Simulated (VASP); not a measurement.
Write the native input for VASP 6.6.1 that does the following.

| Property | Result |
| --- | --- |
| Task | single point |
| Functional | PBE |
| Potentials or basis | VASP PAW PBE potentials, release 64 (Au, Sn_d) |
| Cutoff | 520 eV |
| k mesh | 2 × 2 × 3 |
| Occupations | gaussian, width 0.1 eV |
| Spin | no spin polarisation |
| Dipole correction | no |
| Further INCAR settings | LREAL = Auto; ALGO = Fast; EDIFF = 1e-07; NBANDS = 108 |

The structure of Sn8Au7 (a cell with a defect) lies in POSCAR:

```
Sn8Au7
1.0
    4.2908423200      7.4319569100      0.0000000000
   -4.2908423200      7.4319569100      0.0000000000
    0.0000000000      0.0000000000      5.4824140000
Au Sn
7 8
Direct
   -0.0008682627      0.5005845616     -0.4998053777
   -0.0010153048      1.0005388609      0.0001572300
   -0.0009755409      1.0005630102      0.5001634317
    0.4991607361      0.5007047220      0.0001917039
    0.4991656153      0.5006352568      0.5001827662
    0.4988496748      1.0008037993      0.0002104912
    0.4991388569      1.0005557908      0.5002061136
    0.1561417801      0.1862514860      0.2304406417
    0.3134610298      0.3435287858      0.7699591822
    0.1563059856      0.6577131312      0.2303510826
    0.3323482399      0.8339910036      0.7261584039
    0.6656818355      0.1673277035      0.2741476656
    0.8419939410      0.3433988306      0.7700025937
    0.6848340839      0.6578440453      0.2303107719
    0.8418235668      0.8148841010      0.7700755543
```

The input as run:

INCAR

```
  ALGO = Fast
  EDIFF = 1E-7
  ENCUT = 520
  GGA = PE
  ISIF = 2
  ISMEAR = 0
  LASPH = T
  LCHARG = T
  LELF = T
  LREAL = Auto
  LVHAR = T
  LWAVE = F
  NBANDS = 108
  NELM = 80
  PREC = Accurate
  SIGMA = 0.1
```

KPOINTS

```
k-points
0
Gamma
  2 2 3
```

Potentials or basis: VASP PAW PBE potentials, release 64 (Au, Sn_d).

Command:

```sh
$ cat potpaw_PBE.64/Au/POTCAR potpaw_PBE.64/Sn_d/POTCAR > POTCAR
$ mpirun -np 1 vasp_std > vasp.out
```

It gave:

```json
{
  "Pressure": "4.0 GPa",
  "Largest force": "0.013 eV/Å",
  "Band gap on the k mesh": "none (metal or under the smearing width)"
}
```

Caveat: the k mesh is coarse (spacing up to 0.42 Å⁻¹), so the values aren't converged.

It took 6.6 min on 1 thread of Intel(R) Xeon(R) Platinum 8488C (Sapphire Rapids) (shared host), peak memory 0.51 GiB.
